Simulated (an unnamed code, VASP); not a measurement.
# SbAs in two plane-wave programs

Wanted: the spread between two codes on one cell, functional and k mesh. The cell is taken from a series of VASP runs on this material, whose earlier steps may have relaxed, scaled or displaced it; both programs get it as it stands.

Calculated with the unnamed code; plane waves, with VASP 6.6.1 beside it; relaxation of cell and atoms at HSE06.

## 1. The structure

It takes space group R3m (No. 160, trigonal). The conventional cell has a = 4.077 Å, b = 4.077 Å, c = 10.694 Å, α = 90.00°, β = 90.00°, γ = 120.00°. Nearest to Sb lie 6 As at 2.70 to 3.26 Å. Nearest to As lie 6 Sb at 2.70 to 3.26 Å. Farther neighbours are not listed.

As a file:

```xyz
2
Lattice="2.0383 1.1768 3.5648 -2.0383 1.1768 3.5648 0.0000 -2.3537 3.5648" Properties=species:S:1:pos:R:3 pbc="T T T"
Sb    0.0000    0.0000    8.2549
As    0.0000    0.0000    2.4396
```

## 2. VASP: relaxation of cell and atoms, HSE06

The relaxed volume is the usual yardstick between codes: its relative difference is about their pressure difference at one cell divided by the bulk modulus.

Lines of VASP's logs that name or quote its potential files are left out.

The run reads the wave functions of an earlier VASP run, which isn't shown here.

INCAR

```
SYSTEM = SbAs
PREC = Accurate
ENCUT = 450
EDIFF = 1E-06
NELM = 100
ISMEAR = 0
SIGMA = 0.03
LREAL = .FALSE.
ALGO = Normal
LHFCALC = .TRUE.
AEXX = 0.25
GGA = PE
HFSCREEN = 0.2
LASPH = .TRUE.
PRECFOCK = Fast
LORBIT = 11
LWAVE = .FALSE.
LCHARG = .FALSE.
KPAR = 2
IBRION = 2
NSW = 50
ISIF = 3
EDIFFG = -0.01
```

POSCAR

```
SbAs
1.0
    2.0383454503      1.1768392944      3.5648260425
   -2.0383454503      1.1768392944      3.5648260425
    0.0000000000     -2.3536785888      3.5648260425
Sb As
1 1
Direct
    0.7718840144      0.7718840144      0.7718840144
    0.2281179856      0.2281179856      0.2281179856
```

KPOINTS

```
Automatic mesh
0
Gamma
4 4 4
0 0 0
```

PAW data sets: Sb and As (PBE family, release 64).

Command:

```console
$ mpirun -np 2 vasp_std
```

Numbers of over 12 decimals in the logs are rounded to 6 here.

The log of the run:

```text
[banner, memory and clock lines left out]
running    2 mpi-ranks, on    1 nodes
 distrk:  each k-point on    1 cores,    2 groups
 distr:  one band on    1 cores,    1 groups

 POSCAR found type information on POSCAR SbAs
 POSCAR found :  2 types and       2 ions
 LDA part: xc-table for (Slater+PW92), standard interpolation
 found WAVECAR, reading the header
 POSCAR, INCAR and KPOINTS ok, starting setup
 FFT: planning ... GRIDC
 FFT: planning ... GRID_SOFT
 FFT: planning ... GRID
 reading WAVECAR
 the WAVECAR file was read successfully
 initial charge from wavefunction
 entering main loop
       N       E                     dE             d eps       ncg     rms          rms(c)
DAV:   1    -0.108011969417E+02   -0.10801E+02   -0.19142E+00   234   0.107E+01    0.150E+01
DAV:   2    -0.108105357540E+02   -0.93388E-02   -0.31074E-02   263   0.155E+00    0.972E+00
DAV:   3    -0.108092859258E+02    0.12498E-02   -0.27650E-03   241   0.317E-01    0.597E+00
DAV:   4    -0.108086651474E+02    0.62078E-03   -0.66178E-04   238   0.169E-01    0.358E+00
DAV:   5    -0.108084774017E+02    0.18775E-03   -0.23639E-04   250   0.963E-02    0.214E+00
DAV:   6    -0.108084349757E+02    0.42426E-04   -0.76354E-05   267   0.499E-02    0.127E+00
DAV:   7    -0.108084282433E+02    0.67323E-05   -0.21827E-05   258   0.255E-02    0.761E-01
DAV:   8    -0.108084291883E+02   -0.94502E-06   -0.61984E-06   247   0.145E-02
   1 F= -.10808429E+02 E0= -.10808429E+02  d E =-.108084E+02
[...]
2 F= -.10808455E+02 E0= -.10808455E+02  d E =-.255421E-04
[...]
3 F= -.10808456E+02 E0= -.10808456E+02  d E =-.266091E-04
 curvature:  -0.63 expect dE=-0.110E-04 dE for cont linesearch -0.550E-08
 trial: gam= 0.42908 g(F)=  0.121E-05 g(S)=  0.163E-04 ort = 0.589E-06 (trialstep = 0.105E+01)
 search vector abs. value=  0.253E-04
 bond charge predicted
       N       E                     dE             d eps       ncg     rms          rms(c)
DAV:   1    -0.108084723440E+02   -0.16570E-04   -0.54431E-04   238   0.146E-01    0.154E-02
DAV:   2    -0.108084678181E+02    0.45259E-05   -0.18163E-05   279   0.299E-02    0.126E-02
DAV:   3    -0.108084638993E+02    0.39188E-05   -0.67047E-06   258   0.147E-02    0.671E-03
DAV:   4    -0.108084628700E+02    0.10294E-05   -0.18660E-06   124   0.783E-03    0.341E-03
DAV:   5    -0.108084625334E+02    0.33660E-06   -0.54441E-07   122   0.468E-03
   4 F= -.10808463E+02 E0= -.10808463E+02  d E =-.673596E-05
 trial-energy change:   -0.000007  1 .order   -0.000008   -0.000019    0.000003
 step:   0.9036(harm=  0.9036)  dis= 0.00031  next Energy=   -10.808464 (dE=-0.804E-05)
 reached required accuracy - stopping structural energy minimisation
```

From OUTCAR (step 2):

```text
ion  position               nearest neighbor table
   1  0.772  0.772  0.772-   2 2.70   2 2.70   2 2.70   2 3.26   2 3.26   2 3.26
   2  0.228  0.228  0.228-   1 2.70   1 2.70   1 2.70   1 3.26   1 3.26   1 3.26

  LATTYP: Found a trigonal (rhomboedric) cell.
 ALAT       =     4.2717429245
 COS(alpha) =     0.5446185299

 Subroutine GETGRP returns: Found  6 space group operations
 (whereof  6 operations were pure point group operations)

The static configuration has the point symmetry C_3v.

 Found     13 irreducible k-points:

   k-points           NKPTS =     13   k-points in BZ     NKDIM =     64   number of bands    NBANDS=      9

   dimension x,y,z NGX =    30 NGY =   30 NGZ =   30
   dimension x,y,z NGXF=    60 NGYF=   60 NGZF=   60

   ENCUT  =  450.0 eV  33.07 Ry    5.75 a.u.   7.39  7.39  7.39*2*pi/ulx,y,z

   NELECT =      10.0000    total number of electrons

 k-points in reciprocal lattice and weights: Automatic mesh
   0.00000000  0.00000000  0.00000000       0.016
   0.25000000  0.00000000  0.00000000       0.094
   0.50000000  0.00000000  0.00000000       0.047
   0.25000000  0.25000000  0.00000000       0.094
   0.50000000  0.25000000  0.00000000       0.188
  -0.25000000  0.25000000  0.00000000       0.094
   0.50000000  0.50000000  0.00000000       0.047
   0.25000000  0.25000000  0.25000000       0.031
   0.50000000  0.25000000  0.25000000       0.094
  -0.25000000  0.25000000  0.25000000       0.094
   0.50000000  0.50000000  0.25000000       0.094
  -0.25000000  0.50000000  0.25000000       0.094
   0.50000000  0.50000000  0.50000000       0.016

  exchange ACFDT corr.  =         0.00000000  see jH, gK, PRB 81, 115126

 average (electrostatic) potential at core
       1 -82.9522       2 -45.0369

 E-fermi :   6.1525

 k-point     1 :       0.0000    0.0000    0.0000
  band No.  band energies     occupation
      1      -9.0463      2.00000
      2       0.7167      2.00000
      3       3.9910      2.00000
      4       3.9910      2.00000
      5       4.0468      2.00000
      6       8.6426      0.00000
      7       9.8371      0.00000
      8       9.8371      0.00000
      9      12.8232      0.00000

 k-point     2 :       0.2500    0.0000    0.0000
  band No.  band energies     occupation
      1      -8.2542      2.00000
      2      -1.9446      2.00000
      3       3.7264      2.00000
      4       3.8529      2.00000
      5       5.0519      2.00000
      6       7.9926      0.00000
      7       8.6022      0.00000
      8       8.7271      0.00000
      9      12.3148      0.00000

 k-point     3 :       0.5000    0.0000    0.0000
  band No.  band energies     occupation
      1      -6.5929      2.00000
      2      -4.7918      2.00000
      3       3.5247      2.00000
      4       3.8565      2.00000
      5       6.0192      2.00000
      6       6.3113      0.00000
      7       7.4061      0.00000
      8       7.7624      0.00000
      9      15.2491      0.00000

  Total        0.0033763      0.0033763      0.0030119      0.0000000      0.0000000      0.0000000
  in kB        0.1054303      0.1054303      0.0940502      0.0000000      0.0000000      0.0000000
  external PRESSURE =       0.1016369 kB  Pullay stress =       0.0000000 kB

  energy-cutoff  :      450.00
  volume of cell :       51.31
      direct lattice vectors                 reciprocal lattice vectors
     2.037035756  1.176083142  3.569478269     0.245454700  0.141713337  0.093384329
    -2.037035756  1.176083142  3.569478269    -0.245454700  0.141713337  0.093384329
     0.000000000 -2.352166284  3.569478269     0.000000000 -0.283426674  0.093384329

 POSITION                                       TOTAL-FORCE (eV/Angst)
 -----------------------------------------------------------------------------------
      0.00000      0.00000      8.26480         0.000000     -0.000000      0.007569
      0.00000      0.00000      2.44366         0.000000      0.000000     -0.007569
 -----------------------------------------------------------------------------------
    total drift:                                0.000000      0.000000     -0.000042

  FREE ENERGIE OF THE ION-ELECTRON SYSTEM (eV)
  ---------------------------------------------------
  free  energy   TOTEN  =       -10.8084625334 eV

  energy  without entropy=      -10.8084625334  energy(sigma->0) =      -10.80846253

 reached required accuracy - stopping structural energy minimisation

 total charge
# of ion       s       p       d       tot
------------------------------------------
    1        1.242   1.262   0.048   2.552
    2        1.326   1.386   0.040   2.752
--------------------------------------------------
tot          2.568   2.648   0.088   5.304

[... 3 further parts left out ...]
```

CONTCAR:

```
SbAs
   1.00000000000000
     2.0370357555441569    1.1760831417802196    3.5694782688398599
    -2.0370357555441569    1.1760831417802196    3.5694782688398599
     0.0000000000000000   -2.3521662835604391    3.5694782688398599
  Sb              As
     1     1
Direct
     0.7718025980893445    0.7718025980893445    0.7718025980893445
     0.2281994019106575    0.2281994019106575    0.2281994019106575
```

The run keeps the 6 symmetry operations of its start, so it cannot find a distortion of lower symmetry.

[end of part 1 of 2]

[Lines on the potential files, build, host, timing and source positions are cut from VASP's logs without a mark.]

[Logs are printed without paths, hosts, clocks, repeated set-up lines and the standing remarks that a program may print on its own settings, such as how far it seeks lower states.]

[Hosts, paths, dates, database ids (printed as entryN), source tags and the programs' standing remarks are cut or masked in the printed files.]
